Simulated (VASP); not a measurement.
# Sn2Pt in VASP: notebook

Runs on Sn2Pt. Level: r2SCAN. Tasks: single point.

Everything below comes from runs of VASP 6.6.1. Logs are shortened: lines on timing, memory, paths and dates and some standing lists are left out, and cuts for length are marked.

## 1. The cell of the first run

It takes space group Fm-3m (No. 225, cubic). The conventional cell has a = 6.425 Å, b = 6.425 Å, c = 6.425 Å, α = 90.00°, β = 90.00°, γ = 90.00°. Sn (site symmetry -43m) has 4 Pt at 2.78 Å and 6 Sn at 3.21 Å within 3.7 Å. Pt (site symmetry m-3m) has 8 Sn at 2.78 Å within 3.7 Å.

## 2. Single point, r2SCAN

POSCAR

```
Sn2Pt
1.0
    0.0000000000      3.2125000000      3.2125000000
    3.2125000000      0.0000000000      3.2125000000
    3.2125000000      3.2125000000      0.0000000000
Sn Pt
2 1
Direct
    0.2500000000      0.2500000000      0.2500000000
    0.7500000000      0.7500000000      0.7500000000
    0.0000000000      0.0000000000      0.0000000000
```

INCAR.step1

```
SYSTEM = Sn2Pt
  PREC = Accurate
  ENCUT = 520
  ISMEAR = 0
  SIGMA = 0.15
  LREAL = .False.
  LASPH = .True.
  NELM = 80
  NBANDS = 26
  GGA = PE
  ALGO = Normal
  EDIFF = 1E-4
  LWAVE = .True.
  LCHARG = .False.
```

INCAR.step2

```
SYSTEM = Sn2Pt
  PREC = Accurate
  ENCUT = 520
  EDIFF = 1E-7
  ISMEAR = 0
  SIGMA = 0.15
  LREAL = .False.
  LASPH = .True.
  NELM = 80
  ALGO = Normal
  ISIF = 2
  LWAVE = .False.
  LCHARG = .False.
  METAGGA = R2SCAN
  LMIXTAU = .True.
  NBANDS = 26
  ISTART = 1
```

KPOINTS

```
Automatic mesh
0
Gamma
  6 6 6
  0 0 0
```

Potentials or basis: VASP PAW PBE potentials, release 64 (Sn_d, Pt).

Launch:

```
cat potpaw_PBE.64/Sn_d/POTCAR potpaw_PBE.64/Pt/POTCAR > POTCAR
cp INCAR.step1 INCAR
mpirun -np 1 vasp_std > vasp.out
cp INCAR.step2 INCAR
mpirun -np 1 vasp_std > vasp.out
```

OUTCAR:

```text
SYSTEM = Sn2Pt
   PREC = Accurate
   ENCUT = 520
   EDIFF = 1E-7
   ISMEAR = 0
   LREAL = .False.
   LASPH = .True.
   NELM = 80
   ISIF = 2
   METAGGA = R2SCAN
   ISTART = 1

 ion  position               nearest neighbor table
   1  0.250  0.250  0.250-   3 2.78   3 2.78   3 2.78   3 2.78   2 3.21   2 3.21   2 3.21   2 3.21
                             2 3.21   2 3.21
   2  0.750  0.750  0.750-   3 2.78   3 2.78   3 2.78   3 2.78   1 3.21   1 3.21   1 3.21   1 3.21
                             1 3.21   1 3.21
   3  0.000  0.000  0.000-   2 2.78   2 2.78   2 2.78   1 2.78   1 2.78   1 2.78   2 2.78   1 2.78

  LATTYP: Found a face centered cubic cell.
 ALAT       =     6.4250000000

  Lattice vectors:

 A1 = (   0.0000000000,   3.2125000000,   3.2125000000)
 A2 = (   3.2125000000,   0.0000000000,   3.2125000000)
 A3 = (   3.2125000000,   3.2125000000,   0.0000000000)

Analysis of symmetry for initial positions (statically):
=====================================================================
 Subroutine PRICEL returns:
 Original cell was already a primitive cell.

 Routine SETGRP: Setting up the symmetry group for a
 face centered cubic supercell.

 Subroutine GETGRP returns: Found 48 space group operations
 (whereof 48 operations were pure point group operations)
 out of a pool of 48 trial point group operations.

The static configuration has the point symmetry O_h .

Analysis of symmetry for dynamics (positions and initial velocities):
=====================================================================
 Subroutine PRICEL returns:
 Original cell was already a primitive cell.

 Routine SETGRP: Setting up the symmetry group for a
 face centered cubic supercell.

 Subroutine GETGRP returns: Found 48 space group operations
 (whereof 48 operations were pure point group operations)
 out of a pool of 48 trial point group operations.

The dynamic configuration has the point symmetry O_h .

 Subroutine INISYM returns: Found 48 space group operations
 (whereof 48 operations are pure point group operations),
 and found     1 'primitive' translations

----------------------------------------------------------------------------------------

                                     Primitive cell

  volume of cell :      66.3070

  direct lattice vectors                    reciprocal lattice vectors
     0.000000000  3.212500000  3.212500000    -0.155642023  0.155642023  0.155642023
     3.212500000  0.000000000  3.212500000     0.155642023 -0.155642023  0.155642023
     3.212500000  3.212500000  0.000000000     0.155642023  0.155642023 -0.155642023

  length of vectors
     4.543161069  4.543161069  4.543161069     0.269579892  0.269579892  0.269579892

  position of ions in fractional coordinates (direct lattice)
     0.250000000  0.250000000  0.250000000
     0.750000000  0.750000000  0.750000000
     0.000000000  0.000000000  0.000000000

  ion indices of the primitive-cell ions
   primitive index   ion index
                 1           1
                 2           2
                 3           3

----------------------------------------------------------------------------------------

 KPOINTS: Automatic mesh

Automatic generation of k-mesh.
 Grid dimensions read from file:
 generate k-points for:    6    6    6

 Generating k-lattice:

  Cartesian coordinates                     Fractional coordinates (reciprocal lattice)
    -0.025940337  0.025940337  0.025940337     0.166666667  0.000000000  0.000000000
     0.025940337 -0.025940337  0.025940337     0.000000000  0.166666667  0.000000000
     0.025940337  0.025940337 -0.025940337     0.000000000  0.000000000  0.166666667

  Length of vectors
     0.044929982  0.044929982  0.044929982

  Shift w.r.t. Gamma in fractional coordinates (k-lattice)
     0.000000000  0.000000000  0.000000000

 Subroutine IBZKPT returns following result:
 ===========================================

 Found     16 irreducible k-points:

 Following reciprocal coordinates:
            Coordinates               Weight
  0.000000  0.000000  0.000000      1.000000
  0.166667  0.000000  0.000000      8.000000
  0.333333  0.000000  0.000000      8.000000
  0.500000  0.000000  0.000000      4.000000
  0.166667  0.166667  0.000000      6.000000
  0.333333  0.166667  0.000000     24.000000
[... 8 lines left out ...]
 -0.333333  0.333333  0.166667     24.000000
 -0.333333  0.500000  0.166667     12.000000
   k-points           NKPTS =     16   k-points in BZ     NKDIM =     16   number of bands    NBANDS=     26
   number of dos      NEDOS =    301   number of ions     NIONS =      3
   total plane-waves  NPLWV =  46656
   dimension x,y,z NGX =    36 NGY =   36 NGZ =   36
   dimension x,y,z NGXF=    72 NGYF=   72 NGZF=   72
   ions per type =               2   1
   NGX,Y,Z   is equivalent  to a cutoff of  13.17, 13.17, 13.17 a.u.
   NGXF,Y,Z  is equivalent  to a cutoff of  26.35, 26.35, 26.35 a.u.
 SYSTEM =  Sn2Pt
   PREC   = accura    normal or accurate (medium, high low for compatibility)
   ISTART =      1    job   : 0-new  1-cont  2-samecut
   ICHARG =      0    charge: 1-file 2-atom 10-const
   ISPIN  =      1    spin polarized calculation?
   LNONCOLLINEAR =      F non collinear calculations
   LSORBIT =      F    spin-orbit coupling
   LASPH  =      T    aspherical Exc in radial PAW
   ENCUT  =  520.0 eV  38.22 Ry    6.18 a.u.   8.45  8.45  8.45*2*pi/ulx,y,z
   NELM   =     80;   NELMIN=  2; NELMDL=  0     # of ELM steps
   EDIFF  = 0.1E-06   stopping-criterion for ELM
   LREAL  =      F    real-space projection
   EDIFFG = 0.1E-05   stopping-criterion for IOM
   NSW    =      0    number of steps for IOM
   IBRION =     -1    ionic relax: 0-MD 1-quasi-New 2-CG
   NFREE  =      0    steps in history (QN), initial steepest desc. (CG)
   ISIF   =      2    stress and relaxation
   ISYM   =      2    0-nonsym 1-usesym 2-fastsym
   POTIM  = 0.5000    time-step for ionic-motion
   TEBEG  =    0.0;   TEEND  =   0.0 temperature during run
   PSTRESS=    0.0 pullay stress
   NELECT =      38.0000    total number of electrons
   NUPDOWN=      -1.0000    fix difference up-down
   EMIN   =  10.00;   EMAX   =-10.00  energy-range for DOS
   EFERMI =   0.00;   METHOD = LEGACY
   ISMEAR =     0;   SIGMA  =   0.15  broadening in eV -4-tet -1-fermi 0-gaus
   EFERMI_NEDOS =   21; number of points for ismear=-14 and -15
   IALGO  =     38    algorithm
   IMIX   =      4    mixing-type and parameters
     AMIX     =   0.40;   BMIX     =  1.00
     AMIX_MAG =   1.60;   BMIX_MAG =  1.00
  volume/ion in A,a.u.               =      22.10       149.15
  Fermi-wavevector in a.u.,A,eV,Ry     =   1.359825  2.569696 25.158845  1.849123
  Thomas-Fermi vector in A             =   2.486539
   LORBIT       =      0    0 simple, 1 ext, 2 COOP (PROOUT), +10 PAW based schemes
   METAGGA = R2SCAN    functional components
   LHFCALC =     F    Hartree Fock is set to
   AEXX    =    0.0000 exact exchange contribution
   IVDW    =     0    specifies the selected vdW correction
   LEPSILON=     F    determine dielectric tensor
   LRPA    =     F    only Hartree local field effects (RPA)
 non-spin polarized calculation
 Gauss-broadening in eV      SIGMA  =   0.15
  energy-cutoff  :      520.00
  volume of cell :       66.31
 maximum number of plane-waves:      1820
 NGX is ok and might be reduce to    36
   NGX = 17   NGY = 17   NGZ = 17

 number of electron      38.0000013 magnetization

 Free energy of the ion-electron system (eV)
  ---------------------------------------------------
  ext. energy  EPLUGINS =         0.00000000
  ---------------------------------------------------
  free energy    TOTEN  =      -102.25929539 eV

  energy without entropy =     -102.23253209  energy(sigma->0) =     -102.24591374

 E-fermi :   9.5576     XC(G=0): -12.0874

 val. band max:        9.5513045984   @ k =   0.1667   0.1667   0.0000
 cond. band min:       9.5954814591   @ k =   0.5000   0.3333   0.0000
 fundamental gap:      0.0441768607
 Fermi energy:         9.5575544818

 k-point     1 :       0.0000    0.0000    0.0000
  band No.  band energies     occupation
      1     -13.1474      2.00000
      2     -13.1474      2.00000
      3     -13.0402      2.00000
      4     -13.0402      2.00000
      5     -13.0402      2.00000
      6     -12.8846      2.00000
[... 18 lines left out ...]
     25      13.8451      0.00000
     26      13.8451      0.00000

 k-point     2 :       0.1667    0.0000    0.0000
  band No.  band energies     occupation
      1     -13.1217      2.00000
      2     -13.1217      2.00000
      3     -13.0354      2.00000
      4     -13.0292      2.00000
      5     -13.0292      2.00000
      6     -12.8942      2.00000
[... 18 lines left out ...]
     25      14.6434      0.00000
     26      14.6434      0.00000

 k-point     3 :       0.3333    0.0000    0.0000
  band No.  band energies     occupation
      1     -13.0516      2.00000
      2     -13.0516      2.00000
      3     -13.0136      2.00000
      4     -12.9996      2.00000
      5     -12.9996      2.00000
      6     -12.9213      2.00000
[... 18 lines left out ...]
     25      16.5192      0.00000
     26      16.5192      0.00000

 k-point     4 :       0.5000    0.0000    0.0000
  band No.  band energies     occupation
      1     -12.9818      2.00000
      2     -12.9631      2.00000
      3     -12.9631      2.00000
      4     -12.9620      2.00000
      5     -12.9619      2.00000
      6     -12.9565      2.00000
[... 18 lines left out ...]
     25      17.9364      0.00000
     26      18.0657      0.00000

 k-point     5 :       0.1667    0.1667    0.0000
  band No.  band energies     occupation
      1     -13.1424      2.00000
      2     -13.0884      2.00000
      3     -13.0485      2.00000
      4     -13.0201      2.00000
      5     -13.0201      2.00000
      6     -12.9016      2.00000
[... 18 lines left out ...]
     25      15.8016      0.00000
     26      15.8016      0.00000

 k-point     6 :       0.3333    0.1667    0.0000
  band No.  band energies     occupation
      1     -13.1137      2.00000
      2     -13.0444      2.00000
      3     -13.0188      2.00000
      4     -12.9951      2.00000
      5     -12.9946      2.00000
      6     -12.9258      2.00000
[... 195 lines left out ...]
 k-point    13 :       0.5000    0.5000    0.0000
  band No.  band energies     occupation
      1     -13.1273      2.00000
      2     -13.0733      2.00000
      3     -13.0197      2.00000
      4     -12.9591      2.00000
      5     -12.9591      2.00000
      6     -12.9524      2.00000
[... 18 lines left out ...]
     25      18.6626      0.00000
     26      20.0419      0.00000

 k-point    14 :       0.5000    0.3333    0.1667
  band No.  band energies     occupation
      1     -13.0939      2.00000
      2     -13.0391      2.00000
      3     -12.9795      2.00000
      4     -12.9735      2.00000
      5     -12.9624      2.00000
      6     -12.9587      2.00000
[... 18 lines left out ...]
     25      17.3215      0.00000
     26      18.6287      0.00000

 k-point    15 :      -0.3333    0.3333    0.1667
  band No.  band energies     occupation
      1     -13.0445      2.00000
      2     -13.0444      2.00000
      3     -13.0162      2.00000
      4     -12.9973      2.00000
      5     -12.9583      2.00000
      6     -12.9555      2.00000
[... 18 lines left out ...]
     25      16.4673      0.00000
     26      19.6205      0.00000

 k-point    16 :      -0.3333    0.5000    0.1667
  band No.  band energies     occupation
      1     -13.0885      2.00000
      2     -13.0450      2.00000
      3     -13.0358      2.00000
      4     -12.9817      2.00000
      5     -12.9573      2.00000
      6     -12.9539      2.00000
[... 18 lines left out ...]
     25      18.3453      0.00000
     26      19.7426      0.00000

------------------------ aborting loop because EDIFF is reached ----------------------------------------

  FORCE on cell =-STRESS in cart. coord.  units (eV):
  Direction    XX          YY          ZZ          XY          YZ          ZX
  --------------------------------------------------------------------------------------
  -------------------------------------------------------------------------------------
  Total        1.0692607      1.0692607      1.0692607      0.0000000     -0.0000000     -0.0000000
  in kB       25.8365652     25.8365652     25.8365652      0.0000000     -0.0000000     -0.0000000
  external PRESSURE =      25.8365652 kB  Pullay stress =       0.0000000 kB

 VOLUME and BASIS-vectors are now :
 -----------------------------------------------------------------------------
  energy-cutoff  :      520.00
  volume of cell :       66.31
      direct lattice vectors                 reciprocal lattice vectors
     0.000000000  3.212500000  3.212500000    -0.155642023  0.155642023  0.155642023
     3.212500000  0.000000000  3.212500000     0.155642023 -0.155642023  0.155642023
     3.212500000  3.212500000  0.000000000     0.155642023  0.155642023 -0.155642023

 POSITION                                       TOTAL-FORCE (eV/Angst)
 -----------------------------------------------------------------------------------
      1.60625      1.60625      1.60625         0.000000      0.000000      0.000000
      4.81875      4.81875      4.81875        -0.000000     -0.000000     -0.000000
      0.00000      0.00000      0.00000        -0.000000      0.000000      0.000000
 -----------------------------------------------------------------------------------
    total drift:                                0.000000      0.000000      0.000000

  FREE ENERGIE OF THE ION-ELECTRON SYSTEM (eV)
  ---------------------------------------------------
  free  energy   TOTEN  =      -102.2592953875 eV

  energy  without entropy=     -102.2325320938  energy(sigma->0) =     -102.24591374
```

Run time: 3.5 min. Hardware: 1 thread of Intel Xeon 8259CL, shared host; peak memory 0.22 GiB.

Results:

| Property | Result |
| --- | --- |
| Free energy | -102.2593 eV |
| Pressure | 2.6 GPa |
| Band gap on the k mesh | zero (bands 19 and 20 overlap by 3.28 eV) |

Caveat: the PAW data sets were made with another functional, which shifts forces and pressure a little; spin-orbit coupling is left out, which moves the levels of the heavy elements.

## 3. Single point, r2SCAN

POSCAR, as its differences from that of step 2:

```diff
@@ -8,3 +8,3 @@
 Direct
-    0.2500000000      0.2500000000      0.2500000000
+    0.2468871595      0.2468871595      0.2531128405
     0.7500000000      0.7500000000      0.7500000000
```

INCAR.step1

```
  PREC = Accurate
  ENCUT = 520
  ISMEAR = 0
  SIGMA = 0.15
  LREAL = False
  LASPH = True
  NELM = 100
  NBANDS = 26
  GGA = PE
  ALGO = Normal
  EDIFF = 1E-4
  LWAVE = True
  LCHARG = False
```

INCAR.step2

```
  PREC = Accurate
  ENCUT = 520
  EDIFF = 1E-7
  ISMEAR = 0
  SIGMA = 0.15
  LREAL = False
  LASPH = True
  NELM = 100
  ALGO = Normal
  ISIF = 2
  LWAVE = False
  LCHARG = False
  METAGGA = R2SCAN
  LMIXTAU = True
  NBANDS = 26
  ISTART = 1
```

KPOINTS

```
Automatic mesh
0
Gamma
  6 6 6
```

Potentials or basis: VASP PAW PBE potentials, release 64 (Sn_d, Pt).

Launch:

```
cat potpaw_PBE.64/Sn_d/POTCAR potpaw_PBE.64/Pt/POTCAR > POTCAR
cp INCAR.step1 INCAR
mpirun -np 1 vasp_std > vasp.out
cp INCAR.step2 INCAR
mpirun -np 1 vasp_std > vasp.out
```

It took 7.8 min on 1 thread of Intel Xeon 8259CL, shared host; peak memory 0.26 GiB.

The run converged. Its results:

```yaml
Free_energy: -102.2582 eV
Pressure: 2.6 GPa
Largest_force: 0.110 eV/Å
Band_gap_on_the_k_mesh: zero (bands 19 and 20 overlap by 3.28 eV)
```

Forces on the atoms (eV/Å):
```
Sn   0.000  0.000  0.110
Sn   0.000  0.000 -0.037
Pt   0.000  0.000 -0.074
```

Stress tensor (GPa, compression positive):
```
2.61 0.44 0.00
0.44 2.61 0.00
0.00 0.00 2.61
```

Levels at points of the mesh, in eV from the Fermi level:
```csv
k point,band 17,band 18,band 19,band 20,band 21,band 22
"(0.00, 0.00, 0.00)",-2.72,2.51,2.52,2.53,2.75,2.80
"(0.50, 0.00, 0.00)",-3.86,-0.79,-0.72,0.95,1.17,2.89
"(0.00, 0.00, 0.50)",-3.86,-0.82,-0.75,1.00,1.17,2.90
"(0.50, 0.50, 0.00)",-3.80,-3.62,-3.62,-0.50,2.25,7.57
"(0.00, 0.50, 0.50)",-3.80,-3.62,-3.62,-0.50,2.25,7.60
```

Caveat: the PAW data sets were made with another functional, which shifts forces and pressure a little; spin-orbit coupling is left out, which moves the levels of the heavy elements.

[end of part 1 of 2]

The gap in the log of VASP goes by the Fermi energy; the results here count the filled bands.